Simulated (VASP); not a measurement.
# What goes wrong when the modes of GaGeTe are computed with a bad input, part 2 of 3

Some phonon runs on GaGeTe get a fault in the input on purpose. Which of them show, and how? The starting structure is a computed structure from the Materials Project.

VASP 6.6.1.

**2. Reference modes (continued)**

Level of this step: LDA; plane waves and PAW (Te, Ge_d, Ga_d) (VASP).

From OUTCAR (step 2):

```text
ion  position               nearest neighbor table
   1  0.762  0.881  0.643-   6 2.64   6 2.64   6 2.64
   2  0.238  0.119  0.357-   5 2.64   5 2.64   5 2.64
   3  0.356  0.678  0.035-   5 2.41   4 2.45   4 2.45   4 2.45
   4  0.644  0.322  0.965-   6 2.41   3 2.45   3 2.45   3 2.45
   5  0.498  0.749  0.247-   3 2.41   2 2.64   2 2.64   2 2.64
   6  0.502  0.251  0.753-   4 2.41   1 2.64   1 2.64   1 2.64

  LATTYP: Found a trigonal (rhomboedric) cell.
 ALAT       =    11.5781223072
 COS(alpha) =     0.9396945449

 Subroutine GETGRP returns: Found 12 space group operations
 (whereof 12 operations were pure point group operations)

The static configuration has the point symmetry D_3d.

 Found     32 irreducible k-points:

   k-points           NKPTS =     32   k-points in BZ     NKDIM =     32   number of bands    NBANDS=     40

   dimension x,y,z NGX =    28 NGY =   28 NGZ =   80
   dimension x,y,z NGXF=    56 NGYF=   56 NGZF=  160

   ENCUT  =  450.0 eV  33.07 Ry    5.75 a.u.   6.95  6.95 20.03*2*pi/ulx,y,z

   NELECT =      66.0000    total number of electrons

 k-points in reciprocal lattice and weights: Automatic mesh
   0.00000000  0.00000000  0.00000000       0.005
   0.16666667  0.00000000 -0.00000000       0.028
   0.33333333  0.00000000 -0.00000000       0.028
   0.50000000  0.00000000  0.00000000       0.014
   0.00000000  0.16666667 -0.00000000       0.028
   0.16666667  0.16666667 -0.00000000       0.056
   0.33333333  0.16666667 -0.00000000       0.056
   0.00000000  0.33333333 -0.00000000       0.028
   0.16666667  0.33333333 -0.00000000       0.056
[...]
0.16666667  0.16666667  0.33333333       0.028
   0.00000000  0.00000000  0.50000000       0.005

 average (electrostatic) potential at core
       1 -90.5007       2 -90.4722       3 -75.0660       4 -75.0639       5 -66.8799
       6 -66.8975

 E-fermi :   5.2144

 k-point     1 :       0.0000    0.0000    0.0000
  band No.  band energies     occupation
    ...
     29       3.7181      2.00000
     30       3.8914      2.00000
     31       3.8914      2.00000
     32       4.2521      2.00000
     33       4.2521      2.00000
     34       5.4080      0.00000
     35       6.4157      0.00000
     36       6.5922      0.00000
     37       7.5635      0.00000
     38       7.5635      0.00000
    ...

 k-point     2 :       0.1667    0.0000   -0.0000
  band No.  band energies     occupation
    ...
     29       3.0602      2.00000
     30       3.3610      2.00000
     31       3.4353      2.00000
     32       3.8303      2.00000
     33       4.1110      2.00000
     34       6.4857      0.00000
     35       6.6821      0.00000
     36       7.2062      0.00000
     37       7.6408      0.00000
     38       8.1799      0.00000
    ...

 k-point     3 :       0.3333    0.0000   -0.0000
  band No.  band energies     occupation
    ...
     29       2.3250      2.00000
     30       2.7904      2.00000
     31       2.8003      2.00000
     32       3.1570      2.00000
     33       3.4692      2.00000
     34       5.5029      0.00000
     35       6.2541      0.00000
     36       6.8440      0.00000
     37       7.4377      0.00000
     38       8.2042      0.00000
    ...

  Total       -0.1155439     -0.1155439      0.1248228      0.0000000      0.0000000      0.0000000
  in kB       -1.1655651     -1.1655651      1.2591669      0.0000000      0.0000000      0.0000000
  external PRESSURE =      -0.3573211 kB  Pullay stress =       0.0000000 kB

  energy-cutoff  :      450.00
  volume of cell :      158.83
      direct lattice vectors                 reciprocal lattice vectors
    -4.020975533  0.000000000  0.000000000    -0.248695868 -0.143584626  0.058773433
     2.010487766 -3.482266959  0.000000000     0.000000000 -0.287169253  0.029386716
     2.010487766  1.160755653 11.342993494     0.000000000  0.000000000  0.088160149

 POSITION                                       TOTAL-FORCE (eV/Angst)
 -----------------------------------------------------------------------------------
      0.00000     -2.32151      7.28951        -0.000000     -0.000000     -0.002323
     -0.00000     -0.00000      4.05348        -0.000000     -0.000000     -0.091351
      0.00000     -2.32151      0.39165        -0.000000     -0.000000     -0.102455
     -0.00000     -0.00000     10.95134        -0.000000     -0.000000     -0.008444
     -0.00000     -2.32151      2.78329         0.000000      0.000000      0.202736
      0.00000     -0.00000      8.54470         0.000000      0.000000      0.001837
 -----------------------------------------------------------------------------------
    total drift:                                0.000055      0.000032      0.000298

  FREE ENERGIE OF THE ION-ELECTRON SYSTEM (eV)
  ---------------------------------------------------
  free  energy   TOTEN  =       -26.3773590780 eV

  energy  without entropy=      -26.3771813773  energy(sigma->0) =      -26.37727023

 Eigenvectors and eigenvalues of the dynamical matrix
 ----------------------------------------------------

   1 f  =    8.550276 THz    53.722965 2PiTHz  285.206492 cm-1    35.361082 meV
             X         Y         Z           dx          dy          dz
      0.000000 -2.321511  7.289509     0.000000    0.000000   -0.128499
     -0.000000 -0.000000  4.053485    -0.000000   -0.000000    0.128499
      0.000000 -2.321511  0.391650     0.000000    0.000000    0.504941
     -0.000000 -0.000000 10.951344    -0.000000   -0.000000   -0.504941
     -0.000000 -2.321511  2.798293    -0.000000   -0.000000   -0.478040
      0.000000 -0.000000  8.544700     0.000000    0.000000    0.478040

   2 f  =    8.363715 THz    52.550773 2PiTHz  278.983514 cm-1    34.589532 meV
             X         Y         Z           dx          dy          dz
      0.000000 -2.321511  7.289509    -0.007997    0.019243   -0.000000
     -0.000000 -0.000000  4.053485     0.007997   -0.019243    0.000000
      0.000000 -2.321511  0.391650    -0.271246    0.652674    0.000000
     -0.000000 -0.000000 10.951344     0.271246   -0.652674   -0.000000
     -0.000000 -2.321511  2.798293    -0.001060    0.002550   -0.000000
      0.000000 -0.000000  8.544700     0.001060   -0.002550    0.000000

   3 f  =    8.363715 THz    52.550773 2PiTHz  278.983514 cm-1    34.589532 meV
             X         Y         Z           dx          dy          dz
      0.000000 -2.321511  7.289509    -0.019243   -0.007997   -0.000000
     -0.000000 -0.000000  4.053485     0.019243    0.007997    0.000000
      0.000000 -2.321511  0.391650    -0.652674   -0.271246    0.000000
     -0.000000 -0.000000 10.951344     0.652674    0.271246   -0.000000
     -0.000000 -2.321511  2.798293    -0.002550   -0.001060   -0.000000
      0.000000 -0.000000  8.544700     0.002550    0.001060    0.000000

   4 f  =    8.146345 THz    51.184997 2PiTHz  271.732827 cm-1    33.690562 meV
             X         Y         Z           dx          dy          dz
      0.000000 -2.321511  7.289509     0.000000    0.000000    0.173472
     -0.000000 -0.000000  4.053485     0.000000    0.000000    0.173472
      0.000000 -2.321511  0.391650     0.000000    0.000000    0.348567
     -0.000000 -0.000000 10.951344     0.000000    0.000000    0.348567
     -0.000000 -2.321511  2.798293    -0.000000   -0.000000   -0.590262
      0.000000 -0.000000  8.544700    -0.000000   -0.000000   -0.590262

   5 f  =    5.930227 THz    37.260713 2PiTHz  197.811069 cm-1    24.525436 meV
             X         Y         Z           dx          dy          dz
      0.000000 -2.321511  7.289509    -0.000000   -0.000000   -0.307867
     -0.000000 -0.000000  4.053485     0.000000    0.000000    0.307867
      0.000000 -2.321511  0.391650     0.000000    0.000000   -0.477203
     -0.000000 -0.000000 10.951344    -0.000000   -0.000000    0.477203
     -0.000000 -2.321511  2.798293    -0.000000   -0.000000   -0.421301
      0.000000 -0.000000  8.544700     0.000000    0.000000    0.421301

   6 f  =    5.416414 THz    34.032332 2PiTHz  180.672118 cm-1    22.400478 meV
             X         Y         Z           dx          dy          dz
      0.000000 -2.321511  7.289509    -0.160985    0.387361   -0.000000
     -0.000000 -0.000000  4.053485    -0.160985    0.387361   -0.000000
      0.000000 -2.321511  0.391650    -0.001375    0.003308    0.000000
     -0.000000 -0.000000 10.951344    -0.001375    0.003308    0.000000
     -0.000000 -2.321511  2.798293     0.218453   -0.525643   -0.000000
      0.000000 -0.000000  8.544700     0.218453   -0.525643   -0.000000

   7 f  =    5.416414 THz    34.032332 2PiTHz  180.672118 cm-1    22.400478 meV
             X         Y         Z           dx          dy          dz
      0.000000 -2.321511  7.289509     0.387361    0.160985    0.000000
     -0.000000 -0.000000  4.053485     0.387361    0.160985    0.000000
      0.000000 -2.321511  0.391650     0.003308    0.001375   -0.000000
     -0.000000 -0.000000 10.951344     0.003308    0.001375   -0.000000
     -0.000000 -2.321511  2.798293    -0.525643   -0.218453    0.000000
      0.000000 -0.000000  8.544700    -0.525643   -0.218453    0.000000

   8 f  =    5.411210 THz    33.999634 2PiTHz  180.498531 cm-1    22.378956 meV
             X         Y         Z           dx          dy          dz
      0.000000 -2.321511  7.289509     0.161111   -0.387670   -0.000000
     -0.000000 -0.000000  4.053485    -0.161111    0.387670    0.000000
      0.000000 -2.321511  0.391650    -0.005603    0.013482   -0.000000
     -0.000000 -0.000000 10.951344     0.005603   -0.013482    0.000000
     -0.000000 -2.321511  2.798293     0.218290   -0.525254   -0.000000
      0.000000 -0.000000  8.544700    -0.218290    0.525254    0.000000

   9 f  =    5.411210 THz    33.999634 2PiTHz  180.498531 cm-1    22.378956 meV
             X         Y         Z           dx          dy          dz
      0.000000 -2.321511  7.289509     0.387670    0.161111   -0.000000
     -0.000000 -0.000000  4.053485    -0.387670   -0.161111    0.000000
      0.000000 -2.321511  0.391650    -0.013482   -0.005603   -0.000000
     -0.000000 -0.000000 10.951344     0.013482    0.005603    0.000000
     -0.000000 -2.321511  2.798293     0.525254    0.218290   -0.000000
      0.000000 -0.000000  8.544700    -0.525254   -0.218290    0.000000

  10 f  =    4.220731 THz    26.519633 2PiTHz  140.788419 cm-1    17.455531 meV
             X         Y         Z           dx          dy          dz
      0.000000 -2.321511  7.289509     0.000000    0.000000   -0.483225
     -0.000000 -0.000000  4.053485     0.000000    0.000000   -0.483225
      0.000000 -2.321511  0.391650     0.000000    0.000000    0.494039
     -0.000000 -0.000000 10.951344     0.000000    0.000000    0.494039
     -0.000000 -2.321511  2.798293    -0.000000   -0.000000    0.149729
      0.000000 -0.000000  8.544700    -0.000000   -0.000000    0.149729

  11 f  =    2.313578 THz    14.536638 2PiTHz   77.172649 cm-1     9.568185 meV
             X         Y         Z           dx          dy          dz
      0.000000 -2.321511  7.289509     0.000000    0.000000    0.623463
     -0.000000 -0.000000  4.053485    -0.000000   -0.000000   -0.623463
      0.000000 -2.321511  0.391650    -0.000000   -0.000000   -0.131573
     -0.000000 -0.000000 10.951344     0.000000    0.000000    0.131573
     -0.000000 -2.321511  2.798293    -0.000000   -0.000000   -0.306566
      0.000000 -0.000000  8.544700     0.000000    0.000000    0.306566

  12 f  =    1.603702 THz    10.076356 2PiTHz   53.493735 cm-1     6.632375 meV
             X         Y         Z           dx          dy          dz
      0.000000 -2.321511  7.289509     0.112497   -0.270682   -0.000000
     -0.000000 -0.000000  4.053485     0.112497   -0.270682   -0.000000
      0.000000 -2.321511  0.391650    -0.233144    0.560976    0.000000
     -0.000000 -0.000000 10.951344    -0.233144    0.560976    0.000000
     -0.000000 -2.321511  2.798293     0.081435   -0.195943   -0.000000
      0.000000 -0.000000  8.544700     0.081435   -0.195943   -0.000000

  13 f  =    1.603702 THz    10.076356 2PiTHz   53.493735 cm-1     6.632375 meV
             X         Y         Z           dx          dy          dz
      0.000000 -2.321511  7.289509    -0.270682   -0.112497    0.000000
     -0.000000 -0.000000  4.053485    -0.270682   -0.112497    0.000000
      0.000000 -2.321511  0.391650     0.560976    0.233144   -0.000000
     -0.000000 -0.000000 10.951344     0.560976    0.233144   -0.000000
     -0.000000 -2.321511  2.798293    -0.195943   -0.081435    0.000000
      0.000000 -0.000000  8.544700    -0.195943   -0.081435    0.000000
    [... 42 further lines ...]
     -0.000000 -0.000000 10.951344    -0.206607    0.297069    0.000000
     -0.000000 -2.321511  2.798293    -0.206620    0.297087    0.000000
      0.000000 -0.000000  8.544700    -0.206620    0.297087    0.000000

 ELASTIC MODULI CONTR FROM IONIC RELAXATION (kBar)
 Direction    XX          YY          ZZ          XY          YZ          ZX
 --------------------------------------------------------------------------------
 XX        -317.1086    -76.3011    -79.1013      0.0000    177.9275     -0.0000
 YY         -76.3011   -317.1086    -79.1013      0.0000   -177.9275      0.0000
 ZZ         -79.1013    -79.1013   -785.7837      0.0000     -0.0000     -0.0000
 XY           0.0000      0.0000      0.0000   -120.4038      0.0000    177.9274
 YZ         177.9275   -177.9275     -0.0000      0.0000   -291.0806      0.0000
 ZX          -0.0000      0.0000     -0.0000    177.9274      0.0000   -291.0803
 --------------------------------------------------------------------------------

 total charge
# of ion       s       p       d       tot
------------------------------------------
    1        1.386   2.016   0.034   3.436
    2        1.386   2.016   0.034   3.436
    3        1.136   1.281  10.020  12.437
    4        1.136   1.281  10.020  12.437
    5        0.930   0.762   9.981  11.673
    6        0.930   0.762   9.981  11.673
--------------------------------------------------
tot          6.905   8.119  40.068  55.093

[... 3 further parts left out ...]
```

The last energy, forces, stress and levels in OUTCAR belong to the last displaced cell, not to the cell of POSCAR. The run shows no gap at this level; if that holds and bands cross the Fermi level widely, this k-mesh is coarse for it.

Reference: the zone-centre modes are A1g (3) 285.2, Eg (2) 279.0, A2u (2) 271.7, A1g (2) 197.8, A2u (1) 140.8, A1g (1) 77.2, Eu 53.5, Eg (1) 40.0 cm⁻¹ (levels within 1 cm⁻¹ of another are left out).

**3. Modes with a k mesh far too coarse**

A slip made on purpose: a k mesh far too coarse. Against step 2 the input has a 1×1×1 mesh (also changed: NELM and KPAR).

INCAR

```
SYSTEM = GaGeTe
PREC = Accurate
ENCUT = 450
EDIFF = 1E-08
NELM = 60
ISMEAR = 0
SIGMA = 0.03
LREAL = .FALSE.
ALGO = Normal
GGA = CA
NBANDS = 40
LORBIT = 11
LWAVE = .FALSE.
LCHARG = .FALSE.
IBRION = 6
NFREE = 2
POTIM = 0.015
NSW = 1
ISIF = 2
```

POSCAR

```
GaGeTe
1.0
   -4.0209755328      0.0000000000      0.0000000000
    2.0104877665     -3.4822669595      0.0000000000
    2.0104877665      1.1607556532     11.3429934944
Te Ge Ga
2 2 2
Direct
    0.7617627750      0.8808813875      0.6426441626
    0.2382372250      0.1191186125      0.3573558374
    0.3563519388      0.6781759694      0.0345279084
    0.6436480612      0.3218240306      0.9654720916
    0.4977986435      0.7488993217      0.2466979652
    0.5022013565      0.2511006783      0.7533020348
```

KPOINTS

```
Automatic mesh
0
Gamma
1 1 1
0 0 0
```

PAW data sets: Te, Ge_d and Ga_d (LDA family, release 64).

On the command line:

```sh
$ mpirun -np 8 vasp_std
```

What it wrote:

```text
[banner, memory and clock lines left out]
running    8 mpi-ranks, on    1 nodes
[...]
[... a notice as in an earlier step ...]

 LDA part: xc-table for (Slater(with rela. corr.)+CA(PZ))
 , standard interpolation
 POSCAR, INCAR and KPOINTS ok, starting setup
[...]
entering main loop
       N       E                     dE             d eps       ncg     rms          rms(c)
DAV:   1     0.600199566494E+03    0.60020E+03   -0.28690E+04    88   0.288E+03
DAV:   2     0.101924908162E+03   -0.49827E+03   -0.48495E+03    88   0.736E+02
DAV:   3     0.245366619459E+01   -0.99471E+02   -0.97535E+02   104   0.190E+02
DAV:   4    -0.272566412277E+01   -0.51793E+01   -0.51382E+01    96   0.512E+01
[...]
DAV:  14    -0.879765901511E+00   -0.17193E-05   -0.27164E-06    96   0.964E-03    0.819E-03
DAV:  15    -0.879765819152E+00    0.82358E-07   -0.63262E-07    88   0.479E-03    0.159E-03
DAV:  16    -0.879765828679E+00   -0.95260E-08   -0.88012E-08    96   0.176E-03
   1 F= -.87976583E+00 E0= -.87976583E+00  d E =-.192902E-16
[... from here on, the cycles between the ionic steps are left out ...]
   2 F= -.87897202E+00 E0= -.87897202E+00  d E =-.576381E-16
   3 F= -.87897257E+00 E0= -.87897257E+00  d E =-.575461E-16
   4 F= -.84815258E+00 E0= -.84815258E+00  d E =-.805299E-16
   5 F= -.91016221E+00 E0= -.91016221E+00  d E =-.494718E-16
   6 F= -.87774016E+00 E0= -.87774016E+00  d E =-.727112E-13
   7 F= -.87773958E+00 E0= -.87773958E+00  d E =-.728176E-13
   8 F= -.89696714E+00 E0= -.89696714E+00  d E =-.721151E-14
   9 F= -.86035625E+00 E0= -.86035625E+00  d E =-.110426E-16
  10 F= -.87898126E+00 E0= -.87898126E+00  d E =-.598493E-16
  11 F= -.87897307E+00 E0= -.87897307E+00  d E =-.596620E-16
  12 F= -.86108442E+00 E0= -.86108442E+00  d E =-.182333E-15
  13 F= -.89601723E+00 E0= -.89601723E+00  d E =-.738703E-16
 Finite differences progress:
  Degree of freedom:   6/  6
  Displacement:        2/  2
  Total:              12/ 12
```

It took 15 s on 8 MPI ranks of Intel Xeon Platinum 8259CL at 2.50GHz (Skylake/Cascade Lake), shared host; peak memory 1.1 GiB.

From OUTCAR (step 3):

```text
  Total       35.4005667     35.4005667     15.2508820     -0.0000000      0.0000000      0.0000000
  in kB      357.1080343    357.1080343    153.8453478     -0.0000000      0.0000000      0.0000000
  external PRESSURE =     289.3538055 kB  Pullay stress =       0.0000000 kB

 POSITION                                       TOTAL-FORCE (eV/Angst)
 -----------------------------------------------------------------------------------
      0.00000     -2.32151      7.28951        -0.000000     -0.000000     -2.073605
     -0.00000     -0.00000      4.05348         0.000000      0.000000      1.987202
      0.00000     -2.32151      0.39165         0.000000      0.000000      1.150773
     -0.00000     -0.00000     10.95134        -0.000000     -0.000000     -1.236986
     -0.00000     -2.32151      2.78329        -0.000000     -0.000000     -1.000046
      0.00000     -0.00000      8.54470         0.000000      0.000000      1.172662
 -----------------------------------------------------------------------------------
    total drift:                                0.000056      0.000032      0.000428

  FREE ENERGIE OF THE ION-ELECTRON SYSTEM (eV)
  ---------------------------------------------------
  free  energy   TOTEN  =        -0.8960172302 eV

  energy  without entropy=       -0.8960172302  energy(sigma->0) =       -0.89601723

[... 1 part as in an earlier step ...]

[... 2 further parts left out ...]
[key lines of the parts left out:]
E-fermi :   4.8557
```

The last energy, forces and stress in OUTCAR belong to the last displaced cell, not to that of POSCAR.

With a k mesh far too coarse the compared modes are at the top Eg (2) 366.7, A1g (3) 256.1 cm⁻¹, at the bottom Eu 39.6, Eg (1) 29.2 cm⁻¹, with 4 more of the listed ones between; the largest shift among the levels compared is +87.7 cm⁻¹, in Eg (2), from the reference.

(Part 2 of 3 ends here.)

[Lines on the potential files, build, host, timing and source positions are cut from VASP's logs without a mark.]

[Logs are printed without paths, hosts, clocks, repeated set-up lines and the standing remarks that a program may print on its own settings, such as how far it seeks lower states.]

[Hosts, paths, dates, database ids (printed as entryN), source tags and the programs' standing remarks are cut or masked in the printed files.]
